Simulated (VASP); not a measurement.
# GW on AlN

How does the gap of AlN change from the starting functional to GW? The cell is of the zinc-blende type, one of the forms listed for this formula. The start is a computed cell from the Materials Project.

Method: PBE; plane waves and PAW (Al_GW, N_GW), in the first sound run; inputs show where later runs differ, in VASP 6.6.1.

Report form: the programs' logs are mostly left out.

**1. The starting structure**

It takes space group F-43m (No. 216, cubic). The conventional cell has a = 4.368 Å, b = 4.368 Å, c = 4.368 Å, α = 90.00°, β = 90.00°, γ = 90.00°. Nearest to Al lie 4 N at 1.89 Å. Nearest to N lie 4 Al at 1.89 Å. Farther neighbours and most contacts between anions are not listed.

**2. Ground state, k-mesh 4×4×4**

The orbitals come from a self-consistent PBE run with a tight EDIFF and a narrow smearing. KPOINTS_OPT adds the bands along a path, which shows whether the mesh holds the band edges.

The input, INCAR:

```
SYSTEM = AlN
PREC = Accurate
ENCUT = 450
EDIFF = 1E-08
NELM = 100
ISMEAR = 0
SIGMA = 0.01
LREAL = .FALSE.
ALGO = Normal
GGA = PE
NBANDS = 10
LORBIT = 11
LWAVE = .TRUE.
LCHARG = .FALSE.
KPAR = 8
```

The input, POSCAR:

```
AlN
1.0
    0.0000000000      2.1839935596      2.1839935596
    2.1839935596      0.0000000000      2.1839935596
    2.1839935596      2.1839935596      0.0000000000
Al N
1 1
Direct
    0.0000000000      0.0000000000      0.0000000000
    0.7500000000      0.7500000000      0.7500000000
```

The input, KPOINTS:

```
Automatic mesh
0
Gamma
4 4 4
0 0 0
```

The input, KPOINTS_OPT:

```
Line mode
12
Line-mode
Reciprocal
  0.00000000   0.00000000   0.00000000 GAMMA
  0.50000000   0.00000000   0.50000000 X

  0.50000000   0.00000000   0.50000000 X
  0.50000000   0.25000000   0.75000000 W

  0.50000000   0.25000000   0.75000000 W
  0.37500000   0.37500000   0.75000000 K

  0.37500000   0.37500000   0.75000000 K
  0.00000000   0.00000000   0.00000000 GAMMA

  0.00000000   0.00000000   0.00000000 GAMMA
  0.50000000   0.50000000   0.50000000 L

  0.50000000   0.50000000   0.50000000 L
  0.62500000   0.25000000   0.62500000 U

  0.62500000   0.25000000   0.62500000 U
  0.50000000   0.25000000   0.75000000 W

  0.50000000   0.25000000   0.75000000 W
  0.50000000   0.50000000   0.50000000 L

  0.50000000   0.50000000   0.50000000 L
  0.37500000   0.37500000   0.75000000 K

  0.62500000   0.25000000   0.62500000 U
  0.50000000   0.00000000   0.50000000 X
```

Potentials, in the order of the species: Al_GW and N_GW (PBE family, release 64).

The run is started by

```sh
$ mpirun -np 8 vasp_std
```

Elapsed: 13 s, on 8 MPI ranks of AMD EPYC 7571, shared host; peak memory 0.87 GiB; 71 s of CPU time.

Numbers from this step:

| Quantity | Value |
| --- | --- |
| free energy (TOTEN) | -14.83 eV |
| Fermi energy | 5.028 eV |
| pressure | 2.446 GPa |
| least gap on mesh and path | 3.290 eV |
| least direct gap on mesh and path | 4.175 eV |

The highest empty bands on the path are converged less tightly, to about 0.1 eV. The electronic bands at the labelled points (eV, zero at the valence-band top; v1 is the highest filled band, c1 the lowest empty one):

```csv
point,v3,v2,v1,c1,c2
Γ,0.00,0.00,0.00,4.18,12.52
0.45 of the way,-2.59,-0.86,-0.86,6.09,10.47
X,-4.92,-1.78,-1.78,3.29,8.59
0.45 of the way,-4.64,-2.31,-2.24,4.36,9.46
W,-3.79,-3.45,-2.71,6.03,11.41
0.45 of the way,-4.09,-3.51,-2.08,5.68,10.56
K,-4.27,-3.65,-1.38,5.14,10.09
0.45 of the way,-3.84,-1.77,-0.28,7.62,9.82
Γ,0.00,0.00,0.00,4.18,12.52
0.55 of the way,-3.65,-0.29,-0.29,6.62,10.78
L,-5.88,-0.48,-0.48,7.35,9.85
0.45 of the way,-5.43,-1.78,-0.79,7.39,8.93
U,-4.27,-3.65,-1.38,5.14,10.09
0.45 of the way,-4.14,-3.55,-1.90,5.55,10.42
W,-3.79,-3.45,-2.71,6.03,11.41
0.55 of the way,-5.28,-2.02,-1.01,7.29,9.01
L,-5.88,-0.48,-0.48,7.35,9.85
0.55 of the way,-5.23,-2.21,-0.89,6.93,9.33
K,-4.27,-3.65,-1.38,5.14,10.09
jump to U,-4.27,-3.65,-1.38,5.14,10.09
0.55 of the way,-4.78,-2.38,-1.70,3.83,9.04
X,-4.92,-1.78,-1.78,3.29,8.59
```

Of the projections kept (Al, N), the largest for each band there; the rest of the weight can lie on other orbitals:

```csv
point,v3,v2,v1,c1,c2
Γ,N 0.85,N 0.85,N 0.85,N 0.71,Al 1.00
X,N 0.58,N 0.75,N 0.75,Al 0.82,Al 1.00
W,N 0.57,N 0.72,N 0.67,N 0.61,N 0.64
K,N 0.58,N 0.66,N 0.77,Al 0.64,Al 0.57
Γ,N 0.85,N 0.85,N 0.85,N 0.71,Al 1.00
L,N 0.55,N 0.82,N 0.82,Al 0.65,N 0.82
```

The cell has a gap of 3.29 eV on mesh and path and a pressure of +2.4 GPa, which holds the misfit of the given cell and coordinates with this functional, and any error of cutoff, mesh and data sets.

**3. Empty bands, k-mesh 4×4×4**

The next step needs empty bands that the ground-state run didn't converge, so the Hamiltonian is diagonalised exactly for NBANDS bands, in a single step. LOPTICS writes the k-derivatives of the orbitals (WAVEDER), which give the long-wavelength limit of the screening.

The input, INCAR:

```
SYSTEM = AlN
PREC = Accurate
ENCUT = 450
ISMEAR = 0
SIGMA = 0.01
LREAL = .FALSE.
GGA = PE
NBANDS = 48
ALGO = Exact
NELM = 1
LWAVE = .TRUE.
LCHARG = .FALSE.
LOPTICS = .TRUE.
NEDOS = 1000
CSHIFT = 0.1
```

POSCAR is that of step 2.

KPOINTS is that of step 2.

The run is started by

```sh
$ mpirun -np 8 vasp_std
```

Run time: 6.2 s. Hardware: 8 MPI ranks; peak memory 0.66 GiB.

The gap is read on the k-mesh alone, so it is an upper bound where the band edges lie off the mesh.

A gap read on the k-mesh alone can miss the band edges.

This step gave:

```
gap on the k-mesh              : 3.290 eV
least direct gap on the k-mesh : 4.175 eV
```

WAVECAR now holds 48 bands for 8 electrons. Its independent-particle dielectric tensor has xx, yy, zz = 5.4, 5.4, 5.4 on this mesh, which isn't tested for convergence in mesh or bands and lacks local fields.

**4. G0W0, k-mesh 4×4×4**

This step: G0W0 on PBE; plane waves and PAW (Al_GW, N_GW) (VASP 6.6.1).

G0W0 keeps orbitals and screening fixed and shifts each of the lowest NBANDSGW levels once.

The input, INCAR:

```
SYSTEM = AlN
PREC = Accurate
ENCUT = 450
ISMEAR = 0
SIGMA = 0.01
LREAL = .FALSE.
GGA = PE
NBANDS = 48
ALGO = EVGW0
NELMGW = 1
ENCUTGW = 100
NOMEGA = 48
PRECFOCK = Fast
NBANDSGW = 16
LWAVE = .FALSE.
LCHARG = .FALSE.
```

POSCAR is that of step 3.

KPOINTS is that of step 3.

The run is started by

```sh
$ mpirun -np 8 vasp_std
```

Wall time 22 s (8 MPI ranks); peak memory 0.76 GiB.

Numbers from this step:

```
quasiparticle gap on the mesh                 : 4.394 eV
smallest direct quasiparticle gap on the mesh : 5.626 eV
gap of the starting orbitals on the mesh      : 3.290 eV
```

GW takes the gap from 3.290 to 4.394 eV. The value holds for 48 bands, ENCUTGW = 100 eV and this mesh, and isn't shown to be converged in them.

**5. Ground state, k-mesh 6×6×6**

This step: PBE; plane waves and PAW (Al_GW, N_GW) (VASP 6.6.1).

The orbitals come from a self-consistent PBE run. EDIFF is tight for accurate orbitals, and a narrow smearing avoids fractional occupations.

The input, INCAR:

```
SYSTEM = AlN
PREC = Accurate
ENCUT = 450
EDIFF = 1E-08
NELM = 100
ISMEAR = 0
SIGMA = 0.01
LREAL = .FALSE.
ALGO = Normal
GGA = PE
NBANDS = 10
LORBIT = 11
LWAVE = .TRUE.
LCHARG = .FALSE.
KPAR = 8
```

POSCAR is that of step 4.

The input, KPOINTS:

```
Automatic mesh
0
Gamma
6 6 6
0 0 0
```

The run is started by

```sh
$ mpirun -np 8 vasp_std
```

It took 6 s on 8 MPI ranks; peak memory 0.9 GiB.

The cell has a gap of 3.31 eV on this mesh and a pressure of +2.4 GPa, which holds the misfit of the given cell and coordinates with this functional, and any error of cutoff, mesh and data sets.

**6. Empty bands, k-mesh 6×6×6**

The empty bands are made again, for the run that follows.

The input, INCAR:

```
SYSTEM = AlN
PREC = Accurate
ENCUT = 450
ISMEAR = 0
SIGMA = 0.01
LREAL = .FALSE.
GGA = PE
NBANDS = 48
ALGO = Exact
NELM = 1
LWAVE = .TRUE.
LCHARG = .FALSE.
LOPTICS = .TRUE.
NEDOS = 1000
CSHIFT = 0.1
```

POSCAR is that of step 5.

KPOINTS is that of step 5.

The run is started by

```sh
$ mpirun -np 8 vasp_std
```

It took 9.8 s on 8 MPI ranks; peak memory 0.71 GiB.

**7. G0W0, k-mesh 6×6×6**

This step: G0W0 on PBE; plane waves and PAW (Al_GW, N_GW) (VASP 6.6.1).

The mesh goes to 6×6×6.

The input, INCAR:

```
SYSTEM = AlN
PREC = Accurate
ENCUT = 450
ISMEAR = 0
SIGMA = 0.01
LREAL = .FALSE.
GGA = PE
NBANDS = 48
ALGO = EVGW0
NELMGW = 1
ENCUTGW = 100
NOMEGA = 48
PRECFOCK = Fast
NBANDSGW = 16
LWAVE = .FALSE.
LCHARG = .FALSE.
```

POSCAR is that of step 6.

KPOINTS is that of step 6.

The run is started by

```sh
$ mpirun -np 8 vasp_std
```

The job ended after 2 min (8 MPI ranks; peak memory 1 GiB).

The gap is now 4.451 eV, +57 meV against the GW run before.

**8. Ground state, k-mesh 8×8×8**

This step: PBE; plane waves and PAW (Al_GW, N_GW) (VASP 6.6.1).

Many-body steps start from the orbitals of a self-consistent run, here PBE. A small SIGMA keeps every occupation at zero or full.

The input, INCAR:

```
SYSTEM = AlN
PREC = Accurate
ENCUT = 450
EDIFF = 1E-08
NELM = 100
ISMEAR = 0
SIGMA = 0.01
LREAL = .FALSE.
ALGO = Normal
GGA = PE
NBANDS = 10
LORBIT = 11
LWAVE = .TRUE.
LCHARG = .FALSE.
KPAR = 8
```

POSCAR is that of step 7.

The input, KPOINTS:

```
Automatic mesh
0
Gamma
8 8 8
0 0 0
```

The run is started by

```sh
$ mpirun -np 8 vasp_std
```

Elapsed: 6.6 s, on 8 MPI ranks; peak memory 0.91 GiB.

The cell has a gap of 3.32 eV on this mesh and a pressure of +2.4 GPa, which holds the misfit of the given cell and coordinates with this functional, and any error of cutoff, mesh and data sets.

**9. Empty bands, k-mesh 8×8×8**

The input, INCAR:

```
SYSTEM = AlN
PREC = Accurate
ENCUT = 450
ISMEAR = 0
SIGMA = 0.01
LREAL = .FALSE.
GGA = PE
NBANDS = 48
ALGO = Exact
NELM = 1
LWAVE = .TRUE.
LCHARG = .FALSE.
LOPTICS = .TRUE.
NEDOS = 1000
CSHIFT = 0.1
```

POSCAR is that of step 8.

KPOINTS is that of step 8.

The run is started by

```sh
$ mpirun -np 8 vasp_std
```

Wall time 13 s (8 MPI ranks); peak memory 0.78 GiB.

**10. G0W0, k-mesh 8×8×8**

This step: G0W0 on PBE; plane waves and PAW (Al_GW, N_GW) (VASP 6.6.1).

The mesh goes to 8×8×8.

The input, INCAR:

```
SYSTEM = AlN
PREC = Accurate
ENCUT = 450
ISMEAR = 0
SIGMA = 0.01
LREAL = .FALSE.
GGA = PE
NBANDS = 48
ALGO = EVGW0
NELMGW = 1
ENCUTGW = 100
NOMEGA = 48
PRECFOCK = Fast
NBANDSGW = 16
LWAVE = .FALSE.
LCHARG = .FALSE.
```

POSCAR is that of step 9.

KPOINTS is that of step 9.

The run is started by

```sh
$ mpirun -np 8 vasp_std
```

It took 7.3 min on 8 MPI ranks; peak memory 1.6 GiB; 47 min of CPU time.

The gap is now 4.452 eV, +1 meV against the GW run before.

**11. Summary**

This step: GW series: G0W0 on PBE; plane waves and PAW (VASP 6.6.1).

This step runs nothing: it gathers the runs above.

Cost is wall time times ranks on a shared host, with the step that makes the empty bands. GW runs:

```csv
level,bands,ENCUTGW (eV),NOMEGA,k mesh,starting gap (eV),quasiparticle gap (eV),direct gap (eV),cost (core minutes)
G0W0,48,100,48,4x4x4,3.29,4.394,5.626,3.77
G0W0,48,100,48,6x6x6,3.315,4.451,5.651,17.2
G0W0,48,100,48,8x8x8,3.316,4.452,5.644,60.19
```

**12. Outcome**

```yaml
g0w0_on_pbe_48_bands_encutgw_100_ev_nomega_48_mesh_8x8x8: 3.316 → 4.452 eV
g0w0_on_pbe_48_bands_encutgw_100_ev_nomega_48_mesh_4x4x4: 3.290 → 4.394 eV
```

**Reading.** G0W0 gives a quasiparticle gap of 4.452 eV on the mesh, 1.14 eV over the PBE gap on the same mesh. On mesh and path the starting valence top lies at Γ, or a path point next to it and level with it, and the conduction bottom at (0.5, 0.5, 0), so the starting gap is indirect. The steps of the series move the gap by +57, +1 meV; the last costs 3.5 times the one before. The last step lies within a tolerance of 30 meV, picked for this account, and the last two together move the gap by +58 meV. Gaps are read on each mesh, so part of the change can come from which k points the mesh holds. Bands and response cutoff weren't varied, and band edges off the mesh aren't seen. Not tabulated here, as repeats of values shown or as unfit to read for their mesh, reference level or band range: eps2 curves (empty bands); eps1 curves and static values (empty bands); gaps (empty bands).

[Lines on the potential files, build, host, timing and source positions are cut from VASP's logs without a mark.]

[Logs are printed without paths, hosts, clocks, repeated set-up lines and the standing remarks that a program may print on its own settings, such as how far it seeks lower states.]

[Hosts, paths, dates, database ids (printed as entryN), source tags and the programs' standing remarks are cut or masked in the printed files.]

[Pressures printed for these runs are not shown converged in the cutoff: they can be off by several GPa and have the wrong sign.]

[In band tables of VASP the shares of atoms and orbitals are scaled to a sum of 1 inside the atoms' spheres.]
